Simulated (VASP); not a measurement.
# The (0 0 1) face of Hf2Cu in VASP, part 3 of 5

How does the (0 0 1) face of Hf2Cu behave as a surface? The start is a cell from a database of measured crystal structures.

VASP 6.6.1; PBEsol with D3(BJ); plane waves and PAW (Hf_pv, Cu_pv).

So far. Step 2 (The bulk reference): Energy at zero smearing: -27.30169 eV. Step 3 (Relaxing the slab): The run ended after 19 ionic steps, 0.207 eV below its first step, once the forces on the free atoms met EDIFFG = -0.03.

### Step 4. Vacuum level and density of states

A static run writes the electrostatic potential without exchange and correlation (LVHAR), which is flat in the vacuum and gives the level to count from. The dipole correction cancels the field that unlike faces would set up across the vacuum.

INCAR reads:

```
SYSTEM = Hf2Cu
PREC = Normal
ENCUT = 370
EDIFF = 1E-06
NELM = 120
ISMEAR = 0
SIGMA = 0.1
LREAL = .FALSE.
ALGO = Fast
GGA = PS
IVDW = 12
NBANDS = 55
LORBIT = 11
LWAVE = .FALSE.
LCHARG = .TRUE.
IDIPOL = 3
LDIPOL = .TRUE.
DIPOL = 0.5 0.5 0.496
LVHAR = .TRUE.
LVACPOTAV = .TRUE.
LELF = .TRUE.
NEDOS = 1500
```

POSCAR reads:

```
Hf2Cu
1.0
    3.1695000000      0.0000000000      0.0000000000
    0.0000000000      3.1695000000      0.0000000000
    0.0000000000      0.0000000000     24.3519720000
Hf Cu
4 2
Direct
    0.5000000000      0.5000000000      0.3079832700
    0.0000000000      0.0000000000      0.3902761600
    0.0000000000      0.0000000000      0.5290722880
    0.5000000000      0.5000000000      0.6121763257
    0.5000000000      0.5000000000      0.4634253900
    0.0000000000      0.0000000000      0.6741337230
```

KPOINTS reads:

```
Automatic mesh
0
Gamma
8 8 1
0 0 0
```

PAW data sets: Hf_pv and Cu_pv (PBE family, release 64).

The run is started by

```sh
> mpirun -np 2 vasp_std
```

Output:

```text
[banner, memory and clock lines left out]
running    2 mpi-ranks, on    1 nodes
 distrk:  each k-point on    2 cores,    1 groups
 distr:  one band on    1 cores,    2 groups

 POSCAR found type information on POSCAR HfCu
 POSCAR found :  2 types and       6 ions
 [... a notice as in an earlier step ...]

 LDA part: xc-table for (Slater+PW92), standard interpolation
|                                                                             |
|           W    W    AA    RRRRR   N    N  II  N    N   GGGG   !!!           |
|           W    W   A  A   R    R  NN   N  II  NN   N  G    G  !!!           |
|           W    W  A    A  R    R  N N  N  II  N N  N  G       !!!           |
|           W WW W  AAAAAA  RRRRR   N  N N  II  N  N N  G  GGG   !            |
|           WW  WW  A    A  R   R   N   NN  II  N   NN  G    G                |
|           W    W  A    A  R    R  N    N  II  N    N   GGGG   !!!           |
|                                                                             |
|     The number of bands has been changed from the values supplied in        |
|     The orbitals not found in the WAVECAR file will be initialized with     |
|     random numbers, which is usually adequate. For correlated               |
|     calculations, however, you should redo the groundstate calculation.     |
|     I found NBANDS = 55. Now, NBANDS = 56.                                  |
|                                                                             |

 POSCAR, INCAR and KPOINTS ok, starting setup
 FFT: planning ... GRIDC
 FFT: planning ... GRID_SOFT
 FFT: planning ... GRID
 WAVECAR not read
 entering main loop
       N       E                     dE             d eps       ncg     rms          rms(c)
DAV:   1     0.416057542937E+03    0.41606E+03   -0.39429E+04  1968   0.976E+02
DAV:   2    -0.324144246546E+02   -0.44847E+03   -0.42936E+03  1928   0.325E+02
DAV:   3    -0.564010100588E+02   -0.23987E+02   -0.23269E+02  2016   0.714E+01
DAV:   4    -0.571246489387E+02   -0.72364E+00   -0.71963E+00  2104   0.123E+01
DAV:   5    -0.571467984445E+02   -0.22150E-01   -0.22139E-01  2064   0.208E+00    0.126E+02
RMM:   6    -0.846833083281E+02   -0.27537E+02   -0.17093E+02  2328   0.628E+01    0.823E+01
RMM:   7    -0.511938700469E+03   -0.42726E+03   -0.18808E+02  2575   0.421E+01    0.160E+02
RMM:   8    -0.100710040524E+03    0.41123E+03   -0.88268E+01  2157   0.426E+01    0.919E+01
RMM:   9    -0.916330209252E+02    0.90770E+01   -0.99071E+01  2425   0.431E+01    0.557E+01
RMM:  10    -0.735518564342E+02    0.18081E+02   -0.99263E+00  2005   0.167E+01    0.295E+01
RMM:  11    -0.600577271722E+02    0.13494E+02   -0.11365E+01  1995   0.164E+01    0.405E+01
RMM:  12    -0.666422606633E+02   -0.65845E+01   -0.31533E+00  2099   0.697E+00    0.496E+01
RMM:  13    -0.705812245297E+02   -0.39390E+01   -0.36345E+00  2254   0.782E+00    0.687E+01
RMM:  14    -0.734059337731E+02   -0.28247E+01   -0.52377E-01  2331   0.265E+00    0.721E+01
RMM:  15    -0.734047708658E+02    0.11629E-02   -0.69686E-02  2574   0.883E-01    0.721E+01
RMM:  16    -0.738694179181E+02   -0.46465E+00   -0.34298E-02  2316   0.887E-01    0.725E+01
RMM:  17    -0.720147629291E+02    0.18547E+01   -0.22619E-02  2206   0.618E-01    0.702E+01
RMM:  18    -0.726204577971E+02   -0.60569E+00   -0.12203E-02  2415   0.468E-01    0.711E+01
RMM:  19    -0.570134971008E+02    0.15607E+02   -0.12731E+01  3291   0.130E+01    0.427E+01
RMM:  20    -0.514051000342E+02    0.56084E+01   -0.12429E+00  3117   0.269E+00    0.257E+01
RMM:  21    -0.525182925170E+02   -0.11132E+01   -0.12309E+00  2988   0.433E+00    0.353E+01
RMM:  22    -0.518308549685E+02    0.68744E+00   -0.16948E-01  2681   0.153E+00    0.308E+01
RMM:  23    -0.518124001708E+02    0.18455E-01   -0.91417E-03  2486   0.335E-01    0.305E+01
RMM:  24    -0.517214530256E+02    0.90947E-01   -0.55309E-02  2770   0.991E-01    0.300E+01
RMM:  25    -0.515572343075E+02    0.16422E+00   -0.70956E-02  2884   0.897E-01    0.310E+01
RMM:  26    -0.515633348956E+02   -0.61006E-02   -0.72391E-03  2266   0.352E-01    0.308E+01
RMM:  27    -0.523866221755E+02   -0.82329E+00   -0.53067E-01  3222   0.234E+00    0.283E+01
RMM:  28    -0.521580177415E+02    0.22860E+00   -0.36185E-02  2804   0.670E-01    0.258E+01
RMM:  29    -0.516433043686E+02    0.51471E+00   -0.10052E-01  2873   0.124E+00    0.203E+01
RMM:  30    -0.518919502915E+02   -0.24865E+00   -0.17997E-01  2891   0.170E+00    0.259E+01
[...]
RMM:  57    -0.491950875029E+02    0.69703E-03   -0.11193E-04  2497   0.327E-02    0.744E-01
RMM:  58    -0.491927279356E+02    0.23596E-02   -0.46500E-04  2642   0.772E-02    0.595E-01
RMM:  59    -0.491903571785E+02    0.23708E-02   -0.10485E-03  2764   0.110E-01    0.411E-01
RMM:  60    -0.491896871743E+02    0.67000E-03   -0.25827E-04  2633   0.535E-02    0.314E-01
RMM:  61    -0.491887373918E+02    0.94978E-03   -0.22322E-03  2810   0.165E-01    0.120E-01
RMM:  62    -0.491887293794E+02    0.80124E-05   -0.57429E-05  2365   0.198E-02    0.976E-02
RMM:  63    -0.491887192329E+02    0.10147E-04   -0.63384E-06  1931   0.881E-03    0.706E-02
RMM:  64    -0.491887213009E+02   -0.20681E-05   -0.97039E-06  1948   0.107E-02    0.373E-02
RMM:  65    -0.491887188057E+02    0.24952E-05   -0.68324E-06  1713   0.103E-02    0.166E-02
RMM:  66    -0.491887212951E+02   -0.24894E-05   -0.42176E-06  1653   0.603E-03    0.115E-02
RMM:  67    -0.491887233435E+02   -0.20484E-05   -0.11057E-06  1156   0.347E-03    0.148E-02
RMM:  68    -0.491887228827E+02    0.46077E-06   -0.58316E-07   986   0.351E-03
|                                                                             |
|           W    W    AA    RRRRR   N    N  II  N    N   GGGG   !!!           |
|           W    W   A  A   R    R  NN   N  II  NN   N  G    G  !!!           |
|           W    W  A    A  R    R  N N  N  II  N N  N  G       !!!           |
|           W WW W  AAAAAA  RRRRR   N  N N  II  N  N N  G  GGG   !            |
|           WW  WW  A    A  R   R   N   NN  II  N   NN  G    G                |
|           W    W  A    A  R    R  N    N  II  N    N   GGGG   !!!           |
|                                                                             |
|     Did not find any points to average over, which means that no vacuum     |
|     field-free region was found. Please increase the size of  your cell     |
|     in the dimension of the dipole correction to obtain accurate            |
|     workfunction values.                                                    |
|                                                                             |

   1 F= -.51504568E+02 E0= -.51493431E+02  d E =-.222745E-01
```

Wall time 2.5 min (2 MPI ranks of Intel Xeon Platinum 8259CL at 2.50GHz (Skylake/Cascade Lake), shared host); peak memory 0.39 GiB; 4.8 min of CPU time.

Parts of OUTCAR (step 4):

```text
The static configuration has the point symmetry C_4v.

 Found     15 irreducible k-points:

   k-points           NKPTS =     15   k-points in BZ     NKDIM =     15   number of bands    NBANDS=     56

   NELECT =      74.0000    total number of electrons

 dipolmoment           0.000000      0.000000      0.029699 electrons x Angstroem

 E-fermi :   0.1717

 k-point     1 :       0.0000    0.0000    0.0000
  band No.  band energies     occupation
    ...
     32      -2.5826      2.00000
     33      -1.6285      2.00000
     34      -1.3333      2.00000
     35      -1.2599      2.00000
     36      -0.6983      2.00000
     37       0.2882      0.09954
     38       0.7962      0.00000
     39       0.9720      0.00000
     40       1.7651      0.00000
     41       1.7651      0.00000
    ...

 k-point     2 :       0.1250    0.0000    0.0000
  band No.  band energies     occupation
    ...
     32      -2.6252      2.00000
     33      -1.4272      2.00000
     34      -1.1880      2.00000
     35      -1.1427      2.00000
     36      -0.6675      2.00000
     37       0.2442      0.30501
     38       0.9491      0.00000
     39       1.0269      0.00000
     40       1.5982      0.00000
     41       1.8922      0.00000
    ...

 Edisp (eV)   -2.31585

  Total      -6.71246    -6.71246    -3.63951     0.00000     0.00000     0.00000
  in kB     -43.96192   -43.96192   -23.83623     0.00000     0.00000     0.00000
  external pressure =      -37.25 kB  Pullay stress =        0.00 kB

 POSITION                                       TOTAL-FORCE (eV/Angst)
 -----------------------------------------------------------------------------------
      1.58475      1.58475      7.50000        -0.000000     -0.000000      0.440662
      0.00000      0.00000      9.50399         0.000000     -0.000000     -0.097402
      0.00000      0.00000     12.88395         0.000000     -0.000000      0.021920
      1.58475      1.58475     14.90770         0.000000     -0.000000      0.007021
      1.58475      1.58475     11.28532         0.000000      0.000000     -0.356324
      0.00000      0.00000     16.41649        -0.000000     -0.000000     -0.015877
 -----------------------------------------------------------------------------------
    total drift:                                0.000000      0.000000      0.013276

  FREE ENERGIE OF THE ION-ELECTRON SYSTEM (eV)
  ---------------------------------------------------
  free  energy   TOTEN  =       -51.5045682603 eV

  energy  without entropy=      -51.4822937922  energy(sigma->0) =      -51.49343103

 vacuum level on the upper side and lower side of the slab         4.639         4.099

 total charge
# of ion       s       p       d       tot
------------------------------------------
    1        0.410   6.271   1.561   8.241
    2        0.393   6.421   1.571   8.384
    3        0.399   6.449   1.593   8.441
    4        0.400   6.420   1.634   8.454
    5        0.370   6.205   8.802  15.378
    6        0.369   6.110   8.870  15.349
--------------------------------------------------
tot          2.341  37.875  24.030  64.246

[... 6 parts as in an earlier step ...]

[... 6 further parts left out ...]
```

This step gave:

- electronic cycles: 68
- Fermi energy: 0.1717 eV
- DOS at the Fermi level: 4.755 states/eV/cell
- dipole moment: 0, 0, 0.02970 e·Å
- vacuum levels: 4.639, 4.099 eV
- work functions of the upper and lower face: 4.467, 3.927 eV

The density of states has structure finer than the step of the table below, so its rows give means over 1 eV, whole bins alone (the curve runs from -12.0 to 7.83 eV). Peaks (eV: height): total -3.4: 19.6, -2.9: 15.7, 1.8: 9.57, 2.3: 9.80; Hf s -6.3: 0.426, -5.3: 0.428, -4.1: 0.470, -2.4: 0.381; Hf p -1.0: 1.09, 0.1: 0.839, 2.3: 0.845, 2.6: 0.710; Hf d 1.3: 5.01, 1.8: 6.38, 2.3: 5.63, 5.7: 4.81; Cu s -5.2: 0.230, -4.6: 0.245, 4.5: 0.27, 7.5: 0.211.

Means over bins of 0.116 eV. The density of states by energy, zero at the Fermi level; means over each step; values in states/eV/cell:

| energy (eV) | total | Hf s | Hf p | Hf d | Cu s | Cu p | Cu d |
| --- | --- | --- | --- | --- | --- | --- | --- |
| -9 | 0 | 0 | 0 | 0 | 0 | 0 | 0 |
| -8 | 0.0591 | 0.0172 | 0.00114 | 5.4e-5 | 0.00674 | 1.5e-4 | 3.3e-5 |
| -7 | 0.335 | 0.0912 | 0.0144 | 0.00206 | 0.0378 | 0.00205 | 7.8e-4 |
| -6 | 0.722 | 0.175 | 0.0505 | 0.0157 | 0.0770 | 0.00804 | 0.00928 |
| -5 | 1.78 | 0.306 | 0.142 | 0.132 | 0.158 | 0.0236 | 0.193 |
| -4 | 8.86 | 0.381 | 0.260 | 0.750 | 0.167 | 0.0470 | 5.30 |
| -3 | 13.2 | 0.233 | 0.282 | 0.714 | 0.0905 | 0.0529 | 10.0 |
| -2 | 4.54 | 0.244 | 0.325 | 1.20 | 0.111 | 0.0634 | 1.30 |
| -1 | 6.62 | 0.127 | 0.697 | 2.86 | 0.0824 | 0.0835 | 0.742 |
| 0 | 4.06 | 0.0468 | 0.576 | 1.50 | 0.0152 | 0.147 | 0.203 |
| 1 | 5.97 | 0.0578 | 0.547 | 3.08 | 0.0260 | 0.167 | 0.291 |
| 2 | 7.67 | 0.0624 | 0.519 | 4.75 | 0.0221 | 0.0733 | 0.287 |
| 3 | 3.40 | 0.0319 | 0.333 | 1.90 | 0.0276 | 0.0440 | 0.111 |
| 4 | 4.57 | 0.0746 | 0.261 | 2.06 | 0.0851 | 0.172 | 0.127 |
| 5 | 5.34 | 0.0624 | 0.245 | 3.24 | 0.0430 | 0.0894 | 0.102 |
| 6 | 4.32 | 0.0767 | 0.220 | 2.34 | 0.0682 | 0.0456 | 0.0558 |
| 7 | 3.85 | 0.131 | 0.337 | 2.18 | 0.0651 | 0.0709 | 0.0416 |

The planar average of the electrostatic potential oscillates, so the rows of the table below give means over windows of 1 Å about each position, cut where the curve ends. Its maxima inside the range that stand out by 2 % of the span (Å: eV): 8.5: -3.47, 10.6: -3.08, 12.1: -4.69, 13.9: -3.51, 15.6: -5.38, 23.8: 4.47. Its minima: 7.5: -7.11, 9.5: -6.94, 11.4: -7.54, 12.9: -7.06, 14.9: -7.16, 16.3: -7.63.

Zero at the Fermi level. Table of planar average of the electrostatic potential by height; means over each step:

| height (Å) | planar average of the electrostatic potential (eV) |
| --- | --- |
| 0 | 3.97 |
| 1 | 3.94 |
| 2 | 3.94 |
| 3 | 3.93 |
| 4 | 3.90 |
| 5 | 3.64 |
| 6 | 1.63 |
| 7 | -4.96 |
| 8 | -5.24 |
| 9 | -5.13 |
| 10 | -5.21 |
| 11 | -5.69 |
| 12 | -5.53 |
| 13 | -6.35 |
| 14 | -4.17 |
| 15 | -6.59 |
| 16 | -6.50 |
| 17 | -1.71 |
| 18 | 3.88 |
| 19 | 4.42 |
| 20 | 4.47 |
| 21 | 4.47 |
| 22 | 4.47 |
| 23 | 4.47 |
| 24 | 4.42 |

Density of states in the PAW spheres, an atom over height of the layer and energy from the Fermi level.

Ten even steps from '_' (0.0 states/eV) to '@' (8.6 states/eV), each cell a mean:
```
____________
..__________
____________
....__....__
..____....__
____________
____________
____..____..
__________%%
____==____@@
____@@____==
____++____..
____..______
____________
____________
____________
____________
____________
____________
____________
____________
____________
```
Columns: height of the layer (Å) from 7.5 to 16.4 (not evenly spaced); rows upwards: energy from the Fermi level (eV) from -7.9 to 0.5.

Force by atom:

| atom | x (eV/Å) | y (eV/Å) | z (eV/Å) | size |
| --- | --- | --- | --- | --- |
| Hf1 | 0.000 | 0.000 | 0.441 | 0.441 |
| Hf2 | 0.000 | 0.000 | -0.097 | 0.097 |
| Hf3 | 0.000 | 0.000 | 0.022 | 0.022 |
| Hf4 | 0.000 | 0.000 | 0.007 | 0.007 |
| Cu5 | 0.000 | 0.000 | -0.356 | 0.356 |
| Cu6 | 0.000 | 0.000 | -0.016 | 0.016 |

Valence density in the ca plane at fractional y = 0.000, with atoms of Hf and Cu within 0.2 Å of it. It is the smooth field of the valence electrons, not physical close to the nuclei.

Ten steps, logarithmic in the rise over the least value, from '0' (0 e/Å³) to '9' (30 e/Å³), each cell a mean:
```
00000000000000001245542100135543111125985100
00000000000000011123431100123432111112442000
00000000000000011111111000111111111111110000
00000000000000111111100000101111111111000000
00000000000000111111110001111111111111100000
00000000000000011112221000112221111111221000
00000000000000001134442100134442111114774100
00000000000000001245543100145553111126996200
```
Columns run along c (16.0 Å, from fractional 0.10 to 0.76 of the cell), rows up along a (3.2 Å). Atoms in or near the plane, at fractional coordinates: Hf at (0.39, 0.00), Hf at (0.53, 0.00), Cu at (0.67, 0.00).

Electrostatic potential energy in the ca plane at fractional y = 0.000, with atoms of Hf and Cu within 0.2 Å of it. With pseudopotentials it is smooth inside the atoms' cores, unlike the true potential.

Values in eV, 5 rows by 16 columns, each cell a mean:
```
  4   4   4   4   4   2 -11 -20  -5  -5 -20 -11   2 -13 -21   1
  4   4   4   4   2   1  -3  -8   0   0  -8  -3   1  -1  -2   3
  4   4   4   3   1   0   1  -2   2   2  -2   1   0   1   3   4
  4   4   4   4   2   1  -5 -13  -2  -2 -13  -6   1  -4  -8   3
  4   4   4   4   4   3 -13 -22  -7  -7 -22 -13   2 -15 -23   1
```
Columns run along c (16.0 Å, from fractional 0.10 to 0.76 of the cell; values clipped at the 3rd and 97th percentile), rows up along a (3.2 Å). Atoms in or near the plane, at fractional coordinates: Hf at (0.39, 0.00), Hf at (0.53, 0.00), Cu at (0.67, 0.00).

ELF in the ca plane at fractional y = 0.000, with atoms of Hf and Cu within 0.2 Å of it. It is the smooth field of the valence electrons, not physical close to the nuclei.

Ten even steps from '0' (0.00) to '9' (0.79), each cell a mean:
```
00000111356788873352145232253135235422212222
00000001245666665345552244235553355442222121
00200001234544467643212344322234775444322221
00000001234433369985223444432369985334443321
00000001234443468863213444432247985334433221
00000001245555566434432344223443565443221221
00000101346777764254454233245354245532322222
00000022357889873350035232252025235422102223
```
Columns run along c (16.0 Å, from fractional 0.10 to 0.76 of the cell), rows up along a (3.2 Å). Atoms in or near the plane, at fractional coordinates: Hf at (0.39, 0.00), Hf at (0.53, 0.00), Cu at (0.67, 0.00).

The density of states holds every band computed, so its fall toward the upper end of the range is no gap.

The map of layer states is cut here 0.5 eV above the Fermi level, so it leaves out the states above that.

The vacuum level lies 4.47 eV above the Fermi level at the upper face; the two faces differ by 0.54 eV, the step that the slab's dipole of 0.030 e·Å makes.

VASP counts the dipole in electrons times Å, so a positive number points the physical dipole along −c.

The program found no field-free point at its default tolerance, but its printed level agrees with the flat part of the planar average.

On this mesh the fine structure of the density of states is sampling noise, and high empty states may be cut by the number of bands.

(Continued in part 4 of 5.)

[Lines on the potential files, build, host, timing and source positions are cut from VASP's logs without a mark.]

[Logs are printed without paths, hosts, clocks, repeated set-up lines and the standing remarks that a program may print on its own settings, such as how far it seeks lower states.]

[Hosts, paths, dates, database ids (printed as entryN), source tags and the programs' standing remarks are cut or masked in the printed files.]

[In band tables of VASP the shares of atoms and orbitals are scaled to a sum of 1 inside the atoms' spheres.]

[Runs that stopped without an error message from VASP are left out.]
